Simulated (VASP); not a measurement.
# BN (F-43m) in VASP: single point with HSE06

Aim: the single point of BN with HSE06.

Everything below comes from runs of VASP 6.6.1. Logs are shortened: lines on timing, memory, paths and dates and some standing lists are left out, and cuts for length are marked.

### Step 1. The cell of the first run

The structure is cubic, space group F-43m (No. 216). Conventional cell: a = 3.596 Å, b = 3.596 Å, c = 3.596 Å, α = 90.00°, β = 90.00°, γ = 90.00°. B (site symmetry -43m) has 4 N at 1.56 Å within 2.1 Å. Within 2.1 Å of N (site symmetry -43m) lie 4 B at 1.56 Å.

### Step 2. Single point, HSE06

Input file POSCAR:

```
BN
1.0
    0.0000000000      1.7981888311      1.7981888311
    1.7981888311      0.0000000000      1.7981888311
    1.7981888311      1.7981888311      0.0000000000
B N
1 1
Direct
    0.0000000000      0.0000000000      0.0000000000
    0.7500000000      0.7500000000      0.7500000000
```

Input file INCAR.step1:

```
SYSTEM = BN
ALGO = Normal
EDIFF = 1E-5
ENCUT = 520
GGA = PE
ISIF = 2
ISMEAR = 0
LASPH = .TRUE.
LCHARG = .FALSE.
LREAL = .FALSE.
LUSENCCL = .FALSE.
LWAVE = .TRUE.
NBANDS = 11
NELM = 100
PREC = Accurate
SIGMA = 0.01
```

Input file INCAR.step2:

```
SYSTEM = BN
ALGO = Normal
EDIFF = 1E-7
ENCUT = 520
GGA = PE
HFSCREEN = 0.2079
ISIF = 2
ISMEAR = 0
ISTART = 1
LASPH = .TRUE.
LCHARG = .FALSE.
LHFCALC = .TRUE.
LREAL = .FALSE.
LUSENCCL = .FALSE.
LWAVE = .FALSE.
NBANDS = 11
NELM = 100
PREC = Accurate
PRECFOCK = Normal
SIGMA = 0.01
```

Input file KPOINTS:

```
k-points
0
G
  6 6 6
  0 0 0
```

Potentials or basis: VASP PAW PBE potentials, release 64 (B, N).

Command:

```console
cat potpaw_PBE.64/B/POTCAR potpaw_PBE.64/N/POTCAR > POTCAR
cp INCAR.step1 INCAR
mpirun -np 1 vasp_std > vasp.out
cp INCAR.step2 INCAR
mpirun -np 1 vasp_std > vasp.out
```

OUTCAR:

```text
SYSTEM = BN
   EDIFF = 1E-7
   ENCUT = 520
   GGA = PE
   HFSCREEN = 0.2079
   ISIF = 2
   ISMEAR = 0
   ISTART = 1
   LASPH = .TRUE.
   LHFCALC = .TRUE.
   LREAL = .FALSE.
   NELM = 100
   PREC = Accurate
   PRECFOCK = Normal

 ion  position               nearest neighbor table
   1  0.000  0.000  0.000-   2 1.56   2 1.56   2 1.56   2 1.56
   2  0.750  0.750  0.750-   1 1.56   1 1.56   1 1.56   1 1.56

  LATTYP: Found a face centered cubic cell.
 ALAT       =     3.5963776622

  Lattice vectors:

 A1 = (   0.0000000000,   1.7981888311,   1.7981888311)
 A2 = (   1.7981888311,   0.0000000000,   1.7981888311)
 A3 = (   1.7981888311,   1.7981888311,   0.0000000000)

Analysis of symmetry for initial positions (statically):
=====================================================================
 Subroutine PRICEL returns:
 Original cell was already a primitive cell.

 Routine SETGRP: Setting up the symmetry group for a
 face centered cubic supercell.

 Subroutine GETGRP returns: Found 24 space group operations
 (whereof 24 operations were pure point group operations)
 out of a pool of 48 trial point group operations.

The static configuration has the point symmetry T_d .

Analysis of symmetry for dynamics (positions and initial velocities):
=====================================================================
 Subroutine PRICEL returns:
 Original cell was already a primitive cell.

 Routine SETGRP: Setting up the symmetry group for a
 face centered cubic supercell.

 Subroutine GETGRP returns: Found 24 space group operations
 (whereof 24 operations were pure point group operations)
 out of a pool of 48 trial point group operations.

The dynamic configuration has the point symmetry T_d .

 Subroutine INISYM returns: Found 24 space group operations
 (whereof 24 operations are pure point group operations),
 and found     1 'primitive' translations

----------------------------------------------------------------------------------------

                                     Primitive cell

  volume of cell :      11.6288

  direct lattice vectors                    reciprocal lattice vectors
     0.000000000  1.798188831  1.798188831    -0.278057561  0.278057561  0.278057561
     1.798188831  0.000000000  1.798188831     0.278057561 -0.278057561  0.278057561
     1.798188831  1.798188831  0.000000000     0.278057561  0.278057561 -0.278057561

  length of vectors
[... 89 lines left out ...]
   EFERMI_NEDOS =   21; number of points for ismear=-14 and -15
   IALGO  =     38    algorithm
   IMIX   =      1    mixing-type and parameters
     AMIX     =   0.40;   BMIX     =  1.00
     AMIX_MAG =   1.60;   BMIX_MAG =  1.00
  volume/ion in A,a.u.               =       5.81        39.24
  Fermi-wavevector in a.u.,A,eV,Ry     =   1.445194  2.731021 28.416940  2.088586
  Thomas-Fermi vector in A             =   2.563404
   LORBIT       =      0    0 simple, 1 ext, 2 COOP (PROOUT), +10 PAW based schemes
   GGA     = PE    functional components
   LHFCALC =     T    Hartree Fock is set to
   PRECFOCK=normal    Normal, Fast or Accurate (Low or Medium for compatibility)
   ENCUT4O =  -1.0   cutoff for four orbital integrals eV
   NKREDX  =     1    reduce k-point grid by
   NKREDY  =     1    reduce k-point grid by
   NKREDZ  =     1    reduce k-point grid by
   AEXX    =    0.2500 exact exchange contribution
   HFSCREEN=    0.2079 screening length (either q_TF or 0.3 A-1)
   HFSCREENC=   0.2079 screening length for correlation (either q_TF or 0.3 A-1)
   ENCUTFOCK=  -1.0 apply spherical cutoff to Coloumb kernel
   IVDW    =     0    specifies the selected vdW correction
   LEPSILON=     F    determine dielectric tensor
   LRPA    =     F    only Hartree local field effects (RPA)
 non-spin polarized calculation
 Gauss-broadening in eV      SIGMA  =   0.01
  energy-cutoff  :      520.00
  volume of cell :       11.63
 maximum number of plane-waves:       331
  NGX = 16; NGY = 16; NGZ = 16

 number of electron       7.9999999 magnetization

 Free energy of the ion-electron system (eV)
  ---------------------------------------------------
  ext. energy  EPLUGINS =         0.00000000
  ---------------------------------------------------
  free energy    TOTEN  =       -20.32515133 eV

  energy without entropy =      -20.32515133  energy(sigma->0) =      -20.32515133

 E-fermi :   6.8403     XC(G=0): -10.5468

 val. band max:        6.7339058485   @ k =   0.0000   0.0000   0.0000
 cond. band min:      12.5295887684   @ k =   0.5000   0.5000   0.0000
 fundamental gap:      5.7956829199
 Fermi energy:         6.8402502274

 k-point     1 :       0.0000    0.0000    0.0000
  band No.  band energies     occupation
      1     -15.5556      2.00000
      2       6.7339      2.00000
      3       6.7339      2.00000
      4       6.7339      2.00000
      5      17.3662      0.00000
      6      17.3662      0.00000
      7      17.3662      0.00000
      8      19.1322      0.00000
      9      33.7684      0.00000
     10      36.6908      0.00000
     11      36.6908      0.00000
[... 197 lines left out ...]
 k-point    16 :      -0.3333    0.5000    0.1667
  band No.  band energies     occupation
      1      -9.2020      2.00000
      2      -2.3337      2.00000
      3      -0.0842      2.00000
      4       0.0208      2.00000
      5      16.0867      0.00000
      6      20.5980      0.00000
      7      24.2392      0.00000
      8      26.0645      0.00000
      9      28.9709      0.00000
     10      35.3293      0.00000
     11      39.3471      0.00000

------------------------ aborting loop because EDIFF is reached ----------------------------------------

  FORCE on cell =-STRESS in cart. coord.  units (eV):
  Direction    XX          YY          ZZ          XY          YZ          ZX
  --------------------------------------------------------------------------------------
  -------------------------------------------------------------------------------------
  Total        0.0386522      0.0386522      0.0386522      0.0000000      0.0000000     -0.0000000
  in kB        5.3253537      5.3253537      5.3253537      0.0000000      0.0000000     -0.0000000
  external PRESSURE =       5.3253537 kB  Pullay stress =       0.0000000 kB

 VOLUME and BASIS-vectors are now :
 -----------------------------------------------------------------------------
  energy-cutoff  :      520.00
  volume of cell :       11.63
      direct lattice vectors                 reciprocal lattice vectors
     0.000000000  1.798188831  1.798188831    -0.278057561  0.278057561  0.278057561
     1.798188831  0.000000000  1.798188831     0.278057561 -0.278057561  0.278057561
     1.798188831  1.798188831  0.000000000     0.278057561  0.278057561 -0.278057561

 POSITION                                       TOTAL-FORCE (eV/Angst)
 -----------------------------------------------------------------------------------
      0.00000      0.00000      0.00000        -0.000000     -0.000000     -0.000000
      2.69728      2.69728      2.69728         0.000000      0.000000      0.000000
 -----------------------------------------------------------------------------------
    total drift:                                0.000000     -0.000000     -0.000000

  FREE ENERGIE OF THE ION-ELECTRON SYSTEM (eV)
  ---------------------------------------------------
  free  energy   TOTEN  =       -20.3251513288 eV

  energy  without entropy=      -20.3251513288  energy(sigma->0) =      -20.32515133
```

OSZICAR.step1:

```text
N       E                     dE             d eps       ncg     rms          rms(c)
DAV:   1     0.867765820372E+01    0.86777E+01   -0.49939E+03   368   0.714E+02
DAV:   2    -0.180145605531E+02   -0.26692E+02   -0.26110E+02   413   0.165E+02
DAV:   3    -0.184294556792E+02   -0.41490E+00   -0.41460E+00   427   0.174E+01
DAV:   4    -0.184298736129E+02   -0.41793E-03   -0.41793E-03   376   0.634E-01
DAV:   5    -0.184298740161E+02   -0.40324E-06   -0.40324E-06   403   0.190E-02    0.680E+00
DAV:   6    -0.175301203693E+02    0.89975E+00   -0.29209E+00   370   0.994E+00    0.333E+00
DAV:   7    -0.174527418553E+02    0.77379E-01   -0.11050E-01   382   0.272E+00    0.194E+00
DAV:   8    -0.174379546995E+02    0.14787E-01   -0.36230E-02   385   0.139E+00    0.201E-01
DAV:   9    -0.174381487735E+02   -0.19407E-03   -0.93831E-04   373   0.259E-01    0.843E-02
DAV:  10    -0.174382329734E+02   -0.84200E-04   -0.11802E-04   370   0.927E-02    0.152E-02
DAV:  11    -0.174382380838E+02   -0.51103E-05   -0.87847E-06   383   0.245E-02
   1 F= -.17438238E+02 E0= -.17438238E+02  d E =-.269785E-32
```

It took 10 min on 1 × NVIDIA H100 80GB with 1 thread of AMD EPYC 7R13 (Zen 3), shared host; peak memory 1.2 GiB.

Results:

* Free energy: -20.3252 eV
* Pressure: 0.5 GPa
* Band gap on the k mesh: 5.80 eV (least direct gap 10.63 eV)

Levels at points of the mesh, in eV from the valence-band top:
| k point | band 2 | band 3 | band 4 | band 5 | band 6 | band 7 |
| --- | --- | --- | --- | --- | --- | --- |
| (0.00, 0.00, 0.00) | 0.00 | 0.00 | 0.00 | 10.63 | 10.63 | 10.63 |
| (0.50, 0.00, 0.00) | -11.78 | -2.13 | -2.13 | 12.06 | 12.60 | 12.60 |
| (0.50, 0.50, 0.00) | -9.87 | -5.39 | -5.39 | 5.80 | 10.83 | 20.71 |

Caveat: the k points lie up to 0.50 Å⁻¹ apart; the PAW data sets were made with another functional, which shifts forces and pressure a little. A k mesh can miss the band edges.
